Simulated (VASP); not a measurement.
# MnPt3 (Pm-3m) in VASP: single point with r2SCAN

Aim: the single point of MnPt3 with r2SCAN.

Everything below comes from runs of VASP 6.6.1. Logs are shortened: lines on timing, memory, paths and dates and some standing lists are left out, and cuts for length are marked.

### Step 1. The cell of the first run

Symmetry: Pm-3m, No. 221, cubic system. Conventional cell: a = 3.909 Å, b = 3.909 Å, c = 3.909 Å, α = 90.00°, β = 90.00°, γ = 90.00°. Within 3.6 Å of Mn (site symmetry m-3m) lie 12 Pt at 2.76 Å. Within 3.6 Å of Pt (site symmetry 4/mmm) lie 4 Mn at 2.76 Å and 8 Pt at 2.76 Å.

### Step 2. Single point, r2SCAN, collinear spin, ferromagnetic start

The input, POSCAR:

```
MnPt3
1.0
    3.9092398448      0.0000000000      0.0000000000
    0.0000000000      3.9092398448      0.0000000000
    0.0000000000      0.0000000000      3.9092398448
Mn Pt
1 3
Direct
    0.0000000000      0.0000000000      0.0000000000
    0.0000000000      0.5000000000      0.5000000000
    0.5000000000      0.0000000000      0.5000000000
    0.5000000000      0.5000000000      0.0000000000
```

The input, INCAR.step1:

```
PREC     = Accurate       # precision mode
ENCUT    = 520            # plane-wave cutoff, eV
ISMEAR   = 0              # smearing method
SIGMA    = 0.1            # smearing width, eV
LREAL    = F              # projectors in reciprocal space
LASPH    = T              # aspherical terms in the spheres
NELM     = 150            # most SCF steps
ISPIN    = 2              # spin polarisation
MAGMOM   = 4.46 0.21 0.21 0.21 # initial moments
LMAXMIX  = 4              # l up to which the mixer works
NBANDS   = 34             # bands
GGA      = PE             # functional
ALGO     = Normal         # electronic algorithm
EDIFF    = 1E-4           # SCF threshold, eV
LWAVE    = T              # write WAVECAR
LCHARG   = F              # write CHGCAR
```

The input, INCAR.step2:

```
PREC     = Accurate       # precision mode
ENCUT    = 520            # plane-wave cutoff, eV
EDIFF    = 1E-7           # SCF threshold, eV
ISMEAR   = 0              # smearing method
SIGMA    = 0.1            # smearing width, eV
LREAL    = F              # projectors in reciprocal space
LASPH    = T              # aspherical terms in the spheres
NELM     = 150            # most SCF steps
ALGO     = Normal         # electronic algorithm
ISIF     = 2              # what is computed and relaxed
LWAVE    = F              # write WAVECAR
LCHARG   = F              # write CHGCAR
ISPIN    = 2              # spin polarisation
MAGMOM   = 4.46 0.21 0.21 0.21 # initial moments
LORBIT   = 11             # projections on sites
LMAXMIX  = 4              # l up to which the mixer works
METAGGA  = R2SCAN         # meta-GGA
LMIXTAU  = T            
NBANDS   = 34             # bands
ISTART   = 1
```

The input, KPOINTS:

```
Automatic mesh
0
Gamma
  12 12 12
```

Potentials or basis: VASP PAW PBE potentials, release 64 (Mn_pv, Pt).

Command:

```console
$ cat potpaw_PBE.64/Mn_pv/POTCAR potpaw_PBE.64/Pt/POTCAR > POTCAR
$ cp INCAR.step1 INCAR
$ mpirun -np 1 vasp_std > vasp.out
$ cp INCAR.step2 INCAR
$ mpirun -np 1 vasp_std > vasp.out
```

OUTCAR:

```text
PREC = Accurate
   ENCUT = 520
   EDIFF = 1E-7
   ISMEAR = 0
   LREAL = F
   LASPH = T
   NELM = 150
   ISIF = 2
   ISPIN = 2
   LORBIT = 11
   METAGGA = R2SCAN
   ISTART = 1

 ion  position               nearest neighbor table
   1  0.000  0.000  0.000-   2 2.76   3 2.76   4 2.76   2 2.76   3 2.76   2 2.76   4 2.76   2 2.76
                             3 2.76   4 2.76   3 2.76   4 2.76
   2  0.000  0.500  0.500-   1 2.76   3 2.76   4 2.76   1 2.76   4 2.76   1 2.76   3 2.76   1 2.76
                             3 2.76   4 2.76   4 2.76   3 2.76
   3  0.500  0.000  0.500-   1 2.76   2 2.76   4 2.76   1 2.76   4 2.76   2 2.76   4 2.76   4 2.76
                             1 2.76   2 2.76   1 2.76   2 2.76
   4  0.500  0.500  0.000-   1 2.76   2 2.76   3 2.76   2 2.76   3 2.76   1 2.76   3 2.76   3 2.76
                             1 2.76   2 2.76   2 2.76   1 2.76

  LATTYP: Found a simple cubic cell.
 ALAT       =     3.9092398448

  Lattice vectors:

 A1 = (   3.9092398448,   0.0000000000,   0.0000000000)
 A2 = (   0.0000000000,   3.9092398448,   0.0000000000)
 A3 = (   0.0000000000,   0.0000000000,   3.9092398448)

Analysis of symmetry for initial positions (statically):
=====================================================================
 Subroutine PRICEL returns:
 Original cell was already a primitive cell.

 Routine SETGRP: Setting up the symmetry group for a
 simple cubic supercell.

 Subroutine GETGRP returns: Found 48 space group operations
 (whereof 48 operations were pure point group operations)
 out of a pool of 48 trial point group operations.

The static configuration has the point symmetry O_h .

Analysis of symmetry for dynamics (positions and initial velocities):
=====================================================================
 Subroutine PRICEL returns:
 Original cell was already a primitive cell.

 Routine SETGRP: Setting up the symmetry group for a
 simple cubic supercell.

 Subroutine GETGRP returns: Found 48 space group operations
 (whereof 48 operations were pure point group operations)
 out of a pool of 48 trial point group operations.

The dynamic configuration has the point symmetry O_h .

Analysis of structural, dynamic, and magnetic symmetry:
=====================================================================
 Subroutine PRICEL returns:
 Original cell was already a primitive cell.

 Routine SETGRP: Setting up the symmetry group for a
 simple cubic supercell.

 Subroutine GETGRP returns: Found 48 space group operations
[... 135 lines left out ...]
   IVDW    =     0    specifies the selected vdW correction
   LEPSILON=     F    determine dielectric tensor
   LRPA    =     F    only Hartree local field effects (RPA)
 spin polarized calculation
 Gauss-broadening in eV      SIGMA  =   0.10
  energy-cutoff  :      520.00
  volume of cell :       59.74
 maximum number of plane-waves:      1640
 NGX is ok and might be reduce to    30
   NGX = 15   NGY = 15   NGZ = 15

 number of electron      42.9999971 magnetization       4.5535485

 Free energy of the ion-electron system (eV)
  ---------------------------------------------------
  ext. energy  EPLUGINS =         0.00000000
  ---------------------------------------------------
  free energy    TOTEN  =      -171.40611714 eV

  energy without entropy =     -171.39050503  energy(sigma->0) =     -171.39831109

 E-fermi :  10.1330     XC(G=0): -14.2869

 val. band max:       10.1248460046   @ k =   0.2500   0.2500   0.2500
 cond. band min:      10.1331334804   @ k =   0.0833   0.0833   0.0833
 fundamental gap:      0.0082874759
 Fermi energy:        10.1330303603

 spin component 1

 k-point     1 :       0.0000    0.0000    0.0000
  band No.  band energies     occupation
      1     -42.1622      1.00000
      2     -42.1622      1.00000
      3     -42.1622      1.00000
      4       0.1710      1.00000
      5       3.0183      1.00000
      6       3.5235      1.00000
[... 853 lines left out ...]
     32      22.2696      0.00000
     33      23.8035      0.00000

 [... further k-points ...]

 spin component 2

 k-point     1 :       0.0000    0.0000    0.0000
  band No.  band energies     occupation
      1     -36.5096      1.00000
      2     -36.5096      1.00000
      3     -36.5096      1.00000
      4       0.1490      1.00000
      5       3.1298      1.00000
      6       4.0059      1.00000
[... 853 lines left out ...]
     32      22.8000      0.00000
     33      24.4963      0.00000

 [... further k-points ...]

 [bands above 33 left out]

------------------------ aborting loop because EDIFF is reached ----------------------------------------

  FORCE on cell =-STRESS in cart. coord.  units (eV):
  Direction    XX          YY          ZZ          XY          YZ          ZX
  --------------------------------------------------------------------------------------
  -------------------------------------------------------------------------------------
  Total        0.1737675      0.1737675      0.1737675      0.0000000      0.0000000      0.0000000
  in kB        4.6601738      4.6601738      4.6601738      0.0000000      0.0000000      0.0000000
  external PRESSURE =       4.6601738 kB  Pullay stress =       0.0000000 kB

 VOLUME and BASIS-vectors are now :
 -----------------------------------------------------------------------------
  energy-cutoff  :      520.00
  volume of cell :       59.74
      direct lattice vectors                 reciprocal lattice vectors
     3.909239845  0.000000000  0.000000000     0.255804207  0.000000000  0.000000000
     0.000000000  3.909239845  0.000000000     0.000000000  0.255804207  0.000000000
     0.000000000  0.000000000  3.909239845     0.000000000  0.000000000  0.255804207

 POSITION                                       TOTAL-FORCE (eV/Angst)
 -----------------------------------------------------------------------------------
      0.00000      0.00000      0.00000         0.000000      0.000000      0.000000
      0.00000      1.95462      1.95462         0.000000      0.000000      0.000000
      1.95462      0.00000      1.95462         0.000000      0.000000      0.000000
      1.95462      1.95462      0.00000         0.000000      0.000000      0.000000
 -----------------------------------------------------------------------------------
    total drift:                                0.000000      0.000000     -0.000000

  FREE ENERGIE OF THE ION-ELECTRON SYSTEM (eV)
  ---------------------------------------------------
  free  energy   TOTEN  =      -171.4061171366 eV

  energy  without entropy=     -171.3905050335  energy(sigma->0) =     -171.39831109

 total charge

# of ion       s       p       d       tot
------------------------------------------
    1        0.303   6.237   4.924  11.464
    2        0.675   0.610   8.061   9.347
    3        0.675   0.610   8.061   9.347
    4        0.675   0.610   8.061   9.347
--------------------------------------------------
tot          2.328   8.067  29.108  39.504

 magnetization (x)

# of ion       s       p       d       tot
------------------------------------------
    1        0.019   0.033   3.984   4.036
    2       -0.024  -0.049   0.216   0.143
    3       -0.024  -0.049   0.216   0.143
    4       -0.024  -0.049   0.216   0.143
--------------------------------------------------
tot         -0.053  -0.115   4.632   4.464
```

OSZICAR.step1:

```text
N       E                     dE             d eps       ncg     rms          rms(c)
DAV:   1     0.366296541354E+03    0.36630E+03   -0.21784E+04 11544   0.135E+03
DAV:   2    -0.138441879098E+02   -0.38014E+03   -0.35523E+03 11806   0.358E+02
DAV:   3    -0.305577218989E+02   -0.16714E+02   -0.16093E+02 12790   0.817E+01
DAV:   4    -0.307667333289E+02   -0.20901E+00   -0.20874E+00 13232   0.891E+00
DAV:   5    -0.307703994040E+02   -0.36661E-02   -0.36658E-02 13264   0.124E+00    0.242E+01
DAV:   6    -0.338419461542E+02   -0.30715E+01   -0.30491E+01 12256   0.430E+01    0.346E+01
DAV:   7    -0.288811172122E+02    0.49608E+01   -0.29746E+01 12934   0.555E+01    0.142E+01
DAV:   8    -0.284018227632E+02    0.47929E+00   -0.22897E+00 12214   0.101E+01    0.723E+00
DAV:   9    -0.286791023248E+02   -0.27728E+00   -0.21482E-01 12968   0.357E+00    0.371E+00
DAV:  10    -0.286963209751E+02   -0.17219E-01   -0.75395E-02 13956   0.236E+00    0.204E+00
DAV:  11    -0.287020496637E+02   -0.57287E-02   -0.39111E-02 13074   0.141E+00    0.834E-01
DAV:  12    -0.287043201343E+02   -0.22705E-02   -0.11499E-03 13280   0.409E-01    0.340E-01
DAV:  13    -0.287046496110E+02   -0.32948E-03   -0.22876E-04 10170   0.109E-01    0.188E-01
DAV:  14    -0.287047074750E+02   -0.57864E-04   -0.11484E-04  7764   0.744E-02
   1 F= -.28704707E+02 E0= -.28696889E+02  d E =-.156365E-01  mag=     4.2203
```

It took 34 min on 1 thread of Intel Xeon 8259CL, shared host; peak memory 0.38 GiB.

Results:

```yaml
Free_energy: -171.4061 eV
Pressure: 0.5 GPa
Net_moment: 4.55 μB per cell
Site_moments: Mn +4.04; Pt +0.14 μB
Valence_electrons_inside_the_program's_atomic_spheres: Mn 11.46; Pt 9.35
```

Caveat: the PAW data sets were made with another functional, which shifts forces and pressure a little; spin-orbit coupling is left out, which moves the levels of the heavy elements.
